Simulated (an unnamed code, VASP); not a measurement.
# Ti7O16 (V_Ti): VASP beside the unnamed code, part 2 of 2

Wanted: the spread between two codes on one cell, functional and k mesh. The cell is taken from a series of runs on this material, whose earlier steps may have relaxed, scaled, displaced or heated it; both programs get it as it stands.

VASP 6.6.1 and the unnamed code.

So far. Step 2 (VASP: single point, HSE06): The run ends at a pressure of -6.52 GPa, with forces up to 0.70 eV/Å.

## Step 3: unnamed code: single point, HSE06

Level of this step: the unnamed code beside VASP: Kohn-Sham DFT, plane waves, HSE06 (unnamed code).

The unnamed code runs on its default PAW (the set named soft_2) files.

The same cell, functional, mesh and smearing now go to the unnamed code.

input.yaml reads:

```yaml
crystal:
  checkpoint: "../q0.relax_smeared.run"
  host: checkpoint
basis:
  ecutwfc: 420
  xc_grid: 2
hamiltonian:
  xc: hse06
kpoints:
  mp_grid: { grid: [1, 1, 1] }
scf:
  occupations: { method: fermi_dirac, width: 0.01 }
  max_iter: 60
output:
  forces: true
  charged_corrections:
    epsilon: [6.85, 6.85, 6.28]
    static_epsilon: [61.3, 61.3, 29.32]
    defect_position: [0.375, 0.625, 0.5]
  eigenvalues: true
  eigenstates: { localisation: true }
  populations: true
checkpoint:
  read: "../q0.relax_smeared.run"
  write: "../q0.hyb.run"
  compress: false
  write_wavefunctions: false
  write_every: 100000
```

Command:

```sh
dft run input.yaml --threads 4 --pin off --max-ram 9420MiB --backend cpu --events-out ev --progress --plain --runs-dir out
```

Numbers of over 12 decimals in the logs are rounded to 6 here.

Output:

```text
Warning: checkpoint.read: hamiltonian.xc differs: saved pbe, current hse06; the SCF iterates under this deck's functional from the saved state
crystal.checkpoint: the structure is that of <dir>, a `relax` run, at its step 32: its result, under pbe at a charge of 0 e; 23 atoms read, 0 with a starting moment; this deck's functional is hse06; crystal.structure_sha256 for this input is
exact exchange: scf.exx.singularity resolves to wigner_seitz, which cuts the screened interaction at the faces of the exchange supercell's Wigner-Seitz cell, so that each pair interacts once, at the shortest of its separations (the periodic images that this leaves out come, for a point-like exchange hole, to about 0.238 eV on a filled level). The cut falls within the interaction's reach, and what an exchange supercel [...]
Engine: dft, aarch64-unknown-linux-gnu
Pseudopotentials: kind: paw
Pseudopotential: Ti, paw, valence charge 12, recommended cutoff 420 eV (normal), Ti.paw
Pseudopotential: O, paw, valence charge 6, recommended cutoff 420 eV (normal), O.paw
Functional definition: HSE06
  parameter a = 0.25
  parameter omega = 0.11/bohr
  exchange = pbe_x - a*pbe_x_sr(omega) + a*exact_x_sr(omega)
  correlation = pbe_c
Crystal: 23 atoms, lattice volume = 279.953 Å³
Basis set: ecut = 420 eV, 5473 PW (Γ), exchange–correlation on 108×108×80 points (8 copies of the dense FFT grid, shifted against one another)
Bands: 113, of which v1, the nominal top of the filled ones, is band 90 counted from 1 (89 counted from 0)
Symmetry: 1 space group operations
Space group: P1 (ITA 1), of the structure as read, at distance tolerance 6.5e-5 Å
k-points: 1
Non-local potential: Ti, projectors of the file, l = 0: 3, l = 1: 2, l = 2: 3, l = 3: 1
Non-local potential: O, projectors of the file, l = 0: 2, l = 1: 2, l = 2: 1
PAW form: soft (Blöchl's): semilocal exchange-correlation on the pseudo side does not see the compensation charge
PAW frozen core: Ti, regenerated for the run's functional, and the local potential with it (the file was generated under x = pbe(κ = 0.804, μ = 0.219515), c = pbe(β = 0.066725))
PAW frozen core: O, regenerated for the run's functional, and the local potential with it (the file was generated under x = pbe(κ = 0.804, μ = 0.219515), c = pbe(β = 0.066725))
PAW one-centre angular grid: Ti, 590 points (default); XC on 64 Gauss nodes
PAW one-centre angular grid: O, 110 points (default); XC on 96 Gauss nodes
Initial density: read from a saved state, or passed on in memory by an earlier SCF of this step, an earlier step, the calling program or the single point that the run made first
Initial wavefunctions: pseudopotential atomic-orbital guess
Functional: x = pbe(κ = 0.804, μ = 0.219515), c = pbe(β = 0.066725), warm-up for x = pbe(κ = 0.804, μ = 0.219515) + 0.25 (exact − pbe) at short range (hse, ω = 0.207870 Å⁻¹), c = pbe(β = 0.066725); HSE06 as pw.x's `hse` composes it (authors' and Libxc's form: `xc: wpbeh`)
iter 1 solved again at ethr=2.80e-6 eV; its pass at ethr=1.00e-1 eV (dr2=5.05e-3 eV) is discarded
SCF iter   1: F=—  HF=-26597.581228 eV  |F-HF|=—  |Δ(HF+E_count)|=         —  Δρ=3.77e-4  dr2=2.63e-4  ethr=2.80e-6  ⟨swp⟩=14.0  Hψ=993  notcnv=0
preconditioner: auto → none  [insulator: Δε(μ)=2.154 eV  Ē_g=10.095 eV  σ=0.010 eV  W_gap=1.00  n_scr=72 (ndim 8)  ℏωp=24.7 eV  f_vac=0.128  D(μ)=0.00/eV (n_scr^D=0)]
SCF iter   2: F=-26597.580858 eV  HF=-26597.581172 eV  |F-HF|=3.15e-4  |Δ(HF+E_count)|=   5.55e-5  Δρ=3.14e-4  dr2=3.46e-4  ethr=1.46e-7  ⟨swp⟩=5.0  Hψ=358  notcnv=0
SCF 1 stopped early in 2 iterations: F = -26597.580858 eV  dr2 = 3.46e-4
  greatest PAW one-centre occupation: 0.999 electrons in one spin orbital (limit 2), on the Ti atom at site 12 (counted from 0), in its partial waves of l = 0
Initial density: handed on by an earlier stage of this run
Initial wavefunctions: those handed on with the density
[...]
preconditioner: auto → none  [insulator: Δε(μ)=4.667 eV  Ē_g=13.036 eV  σ=0.010 eV  W_gap=1.00  n_scr=72 (ndim 8)  ℏωp=24.7 eV  f_vac=0.127  D(μ)=0.00/eV (n_scr^D=0)]
SCF iter   2: F=—  HF=-26591.563671 eV  |F-HF|=—  |Δ(HF+E_count)|=   1.79e-1  Δρ=3.81e-2  dr2=4.53e0  ethr=1.92e-6  ⟨swp⟩=7.0  Hψ=576  notcnv=0
SCF iter   3: F=—  HF=-26590.709126 eV  |F-HF|=—  |Δ(HF+E_count)|=   8.55e-1  Δρ=5.46e-3  dr2=1.10e-1  ethr=1.92e-6  ⟨swp⟩=6.0  Hψ=537  notcnv=0
SCF iter   4: F=—  HF=-26590.870424 eV  |F-HF|=—  |Δ(HF+E_count)|=   1.61e-1  Δρ=4.94e-3  dr2=9.02e-2  ethr=1.92e-6  ⟨swp⟩=5.0  Hψ=485  notcnv=0
SCF iter   5: F=—  HF=-26590.847823 eV  |F-HF|=—  |Δ(HF+E_count)|=   2.26e-2  Δρ=1.15e-3  dr2=1.86e-3  ethr=1.92e-6  ⟨swp⟩=5.0  Hψ=429  notcnv=0
SCF iter   6: F=—  HF=-26590.851819 eV  |F-HF|=—  |Δ(HF+E_count)|=   4.00e-3  Δρ=1.09e-3  dr2=4.09e-3  ethr=7.94e-7  ⟨swp⟩=5.0  Hψ=375  notcnv=0
SCF iter   7: F=—  HF=-26590.850943 eV  |F-HF|=—  |Δ(HF+E_count)|=   8.76e-4  Δρ=2.81e-4  dr2=3.65e-4  ethr=7.94e-7  ⟨swp⟩=4.0  Hψ=345  notcnv=0
iter 8 solved again at ethr=1.41e-8 eV; its pass at ethr=1.82e-7 eV (dr2=2.53e-5 eV) is discarded
[...]
SCF 2 stopped early in 8 iterations: F = -26590.850852 eV  dr2 = 6.14e-5
  Residual-converged pass: ⟨swp⟩=4.0  Hψ=335  notcnv=0  max |occ|·‖R‖ = 4.7e-6 eV (tolerance 6.7e-6 eV)  dr2=6.08e-5  dr2_onsite=1.68e-6  max |Δocc| = 0.0e0
[...]
SCF iter   3: F=—  HF=-26590.847464 eV  |F-HF|=—  |Δ(HF+E_count)|=   5.51e-7  Δρ=2.74e-5  dr2=4.35e-6  ethr=3.26e-9  ⟨swp⟩=4.0  Hψ=255  notcnv=0
SCF iter   4: F=—  HF=-26590.847484 eV  |F-HF|=—  |Δ(HF+E_count)|=   2.02e-5  Δρ=3.46e-5  dr2=3.28e-6  ethr=1.35e-9  ⟨swp⟩=5.0  Hψ=404  notcnv=0
SCF iter   5: F=—  HF=-26590.847483 eV  |F-HF|=—  |Δ(HF+E_count)|=   8.42e-7  Δρ=6.83e-6  dr2=2.75e-7  ethr=1.35e-9  ⟨swp⟩=4.0  Hψ=245  notcnv=0
SCF iter   6: F=—  HF=-26590.847485 eV  |F-HF|=—  |Δ(HF+E_count)|=   1.70e-6  Δρ=1.11e-5  dr2=2.56e-7  ethr=2.57e-11  ⟨swp⟩=8.0  Hψ=470  notcnv=0
SCF iter   7: F=—  HF=-26590.847485 eV  |F-HF|=—  |Δ(HF+E_count)|=   6.35e-8  Δρ=2.56e-6  dr2=4.93e-8  ethr=2.57e-11  ⟨swp⟩=4.0  Hψ=313  notcnv=0
SCF iter   8: F=—  HF=-26590.847485 eV  |F-HF|=—  |Δ(HF+E_count)|=   1.75e-7  Δρ=3.63e-6  dr2=2.22e-8  ethr=6.40e-12  ⟨swp⟩=6.0  Hψ=411  notcnv=0
SCF iter   9: F=—  HF=-26590.847485 eV  |F-HF|=—  |Δ(HF+E_count)|=   5.54e-9  Δρ=8.62e-7  dr2=5.94e-9  ethr=6.40e-12  ⟨swp⟩=4.0  Hψ=250  notcnv=0
SCF iter  10: F=-26590.847485 eV  HF=-26590.847485 eV  |F-HF|=1.37e-9  |Δ(HF+E_count)|=   2.16e-8  Δρ=1.16e-6  dr2=2.47e-9  ethr=3.92e-12 (applied; sched 1.00e-12)  ⟨swp⟩=5.0  Hψ=316  notcnv=0
SCF 3 converged in 10 iterations: F = -26590.847485 eV  dr2 = 2.47e-9
  Residual-converged pass: ⟨swp⟩=2.0  Hψ=203  notcnv=0  max |occ|·‖R‖ = 5.6e-7 eV (tolerance 1.5e-6 eV)  dr2=2.47e-9  dr2_onsite=1.96e-10  max |Δocc| = 0.0e0
hybrid outer 2: dexx = +3.107e-5 eV, tail = 8.08e-8 eV, Δε = 5.38e-3 eV (about 8.58e-5 eV left of the loop's levels), ΔF = 1.33e-2 eV/Å (tail 1.03e-3)
Exchange kernel: α = 0.2500, screened, ω = 0.2079 Å⁻¹, Wigner–Seitz truncation, v(0) = 641.3017 eV·Å³, q-mesh 1×1×1, nearest image of the exchange supercell L = 5.54 Å, pair-density grid 36×36×25, without the augmentation charges, whose exchange is taken in its separable form (sized by the pseudopotential files, 48×48×36 at the most)
Frozen-core exchange: fock
SCF iter   1: F=—  HF=-26590.847486 eV  |F-HF|=—  |Δ(HF+E_count)|=         —  Δρ=3.66e-6  dr2=4.09e-8  ethr=2.25e-10  ⟨swp⟩=9.0  Hψ=379  notcnv=0
preconditioner: auto → none  [insulator: Δε(μ)=3.826 eV  Ē_g=12.353 eV  σ=0.010 eV  W_gap=1.00  n_scr=72 (ndim 8)  ℏωp=24.7 eV  f_vac=0.131  D(μ)=0.00/eV (n_scr^D=0)]
SCF iter   2: F=-26590.847486 eV  HF=-26590.847486 eV  |F-HF|=9.31e-10  |Δ(HF+E_count)|=   1.06e-8  Δρ=7.60e-7  dr2=4.05e-9  ethr=2.01e-11  ⟨swp⟩=3.0  Hψ=233  notcnv=0
SCF 4 converged in 2 iterations: F = -26590.847486 eV  dr2 = 4.05e-9
  Residual-converged pass: ⟨swp⟩=3.0  Hψ=236  notcnv=0  max |occ|·‖R‖ = 1.7e-6 eV (tolerance 2.2e-6 eV)  dr2=4.01e-9  dr2_onsite=1.86e-10  max |Δocc| = 0.0e0
hybrid outer 3: dexx = +9.218e-9 eV, tail = 8.48e-9 eV, Δε = 6.92e-5 eV (about 2.28e-5 eV left of the loop's levels), ΔF = 2.38e-4 eV/Å (tail 3.62e-4)
hybrid SCF converged: 3 outer / 20 inner (+2 warm-up), last move |dexx| = 9.22e-9 eV, tail = 8.48e-9 eV
Stability not checked: this state was not tested for a lower state beside it, because the functional holds exact exchange (a hybrid, or Hartree-Fock), whose exchange loop this test does not read (fock_operator; see scf.lower_state_search)
Free energy (F): -26590.847486 eV
Frozen-core exchange: fock
Harris-Foulkes:  -26590.847486 eV  (|F-HF|=9.31e-10)
Internal energy: -26590.847486 eV  (E = F + TS)
E sigma→0 (E₀):  -26590.847486 eV
Fermi energy:    7.275958 eV
--- Per-component energies (eV) ---
  E_band       = -2272.256121
  E_kinetic    = 4710.166365
  E_local      = -14536.570790  (includes V_loc(G=0)·N_el)
  E_nonlocal   = 750.567206
  E_hartree    = 5637.806874
  E_xc         = -1500.684037
  E_vxc        = -1884.319401  (∫ρ·V_xc dr)
  E_exx        = -585.396093  (= α·E_x^exact, valence–valence)
  E_paw        = -9611.139783  (= ΣΔE_a)
  E_vpaw       = -1416.961133  (= ΣTr[D̂ρ^β])
  E_aug_tail   = 0.039372  (compensation charges beyond the density's cutoff)
  E_ewald      = -11454.006467
  E_core_change = -1.630124  (= ΣΔE_core)
  E_smearing   = -0.000000  (= −TS)
  E_closure    = -0.000009  (closes the sum)
  Σ components = -26590.847486   (vs F -26590.847486, Δ=-3.64e-12)
--- Forces (eV/Å), atoms counted from 1 ---
  atom   1  Ti    -0.18051426    -0.09029083    -0.20473148
  atom   2  Ti    -0.00787095    -0.26456790    -0.03695631
  atom   3  O     -0.12955222    -0.17829842    -0.23787501
  atom   4  O     -0.17356937     0.04638859    -0.11762457
  atom   5  O      0.05592841    -0.06550462     0.19472937
  atom   6  O     -0.84188957    -0.19470392    -0.20595266
  atom   7  Ti     0.16986302     0.27595410     0.31498602
  atom   8  O     -0.61218215     0.37265301     0.39431373
  atom   9  O     -0.00800514     0.46073582    -0.64637198
  atom  10  O      0.18772709    -0.75886568    -0.26021863
  atom  11  O      0.59633863     0.16407308     0.56946775
  atom  12  Ti     0.15471778     0.09202149    -0.38166212
  atom  13  Ti     0.17705090    -0.03850169     0.12603392
  atom  14  O      0.02291731     0.06460399    -0.29484362
  atom  15  O      0.34500304     0.54230526     0.20407526
  atom  16  O      0.12567895    -0.02633980     0.14519483
  atom  17  O     -0.27391467    -0.05971061     0.09411848
  atom  18  Ti     0.42590597     0.15393830     0.59647484
  atom  19  Ti    -0.09768725     0.06821847     0.01247335
  atom  20  O      0.20709832     0.05241683    -0.11254392
  atom  21  O      0.04944063    -0.47194711    -0.70993184
  atom  22  O     -0.25870846    -0.05403559     0.25676160
  atom  23  O      0.06628179    -0.09052952     0.30009659
  max |Σ_I F_I| component: 5.78e-5 eV/Å
--- Band table (eV) ---
  k-point 0: bands = [... 86 lower, 4.5391, 4.8143, 5.0065, 5.3629, 9.1891, 9.5258, 9.6816, 9.7115, ... 19 higher]
--- Löwdin populations: 23 sites ---
  site symbol       q [e]
     0     Ti     10.4647
     1     Ti     10.5117
     2      O      6.7335
     3      O      6.7076
     4      O      6.7274
     5      O      6.3493
     6     Ti     10.5017
     7      O      6.3627
     8      O      6.6122
     9      O      6.3927
    10      O      6.5688
    11     Ti     10.4817
    12     Ti     10.4993
    13      O      6.7679
    14      O      6.4240
    15      O      6.7772
    16      O      6.7097
    17     Ti     10.5273
    18     Ti     10.4923
    19      O      6.6778
    20      O      6.5576
    21      O      6.6908
    22      O      6.7494
  spilling = 0.003958 (of n_electrons = 180.000000)
```

It took 14 s on 4 threads of Arm Neoverse V1, shared host; peak memory 0.61 GiB.

In the SCF lines HF is the Harris–Foulkes energy and dr2 the Hartree energy of the density residual, in eV; the loop may stop once dr2 is under the threshold and the program's other checks hold. Hψ counts applications of the Hamiltonian.

## Step 4: Side by side

Known differences besides the potentials themselves: exact exchange at q = 0 is treated differently, which shows on coarse meshes; VASP keeps PBE cores, the unnamed code makes them for the functional; the cutoff is 420 eV in the unnamed code and 520 eV in VASP (PREC = Accurate, projectors in real space); VASP takes a coarser grid for exact exchange (PRECFOCK = Fast). Total energies have different zeros and are not compared.

Both answers:

```csv
quantity,unnamed code,VASP,difference
gap on the k mesh (eV),3.826,3.866,-0.040
```

Forces on 7 of the 23 atoms, those with the largest forces and the largest differences (eV/Å; atoms numbered as in POSCAR):

```csv
atom,"unnamed code x, y, z","VASP x, y, z"
Ti6,"0.426, 0.154, 0.596","0.383, 0.099, 0.482"
O11,"-0.842, -0.195, -0.206","-0.559, -0.076, -0.104"
O12,"-0.612, 0.373, 0.394","-0.376, 0.201, 0.270"
O13,"-0.008, 0.461, -0.646","-0.018, 0.387, -0.524"
O14,"0.188, -0.759, -0.260","0.054, -0.480, -0.162"
O15,"0.596, 0.164, 0.569","0.487, 0.132, 0.480"
O21,"0.049, -0.472, -0.710","0.029, -0.339, -0.589"
```

The forces differ by 91 meV/Å r.m.s., which is 39.7 % of the r.m.s. force of 0.230 eV/Å (both taken over all components). A gap on the mesh is an upper bound, since the band edges may lie between its points.

## Step 5: Outcome

| Quantity | Value |
| --- | --- |
| r.m.s. force difference (single point, HSE06) | 40 % of the r.m.s. force |

**Reading.** The r.m.s. force difference is 40 % of the r.m.s. force (single point, HSE06), beyond the 3 % picked in this series as the mark of a large difference. What causes the difference of the single point, HSE06 pair stays open here. How closely two codes agree says nothing of how well the functional describes the real material.

[Lines on the potential files, build, host, timing and source positions are cut from VASP's logs without a mark.]

[Logs are printed without paths, hosts, clocks, repeated set-up lines and the standing remarks that a program may print on its own settings, such as how far it seeks lower states.]

[Hosts, paths, dates, database ids (printed as entryN), source tags and the programs' standing remarks are cut or masked in the printed files.]

[VASP runs that did not converge can be left out without a line of their own.]
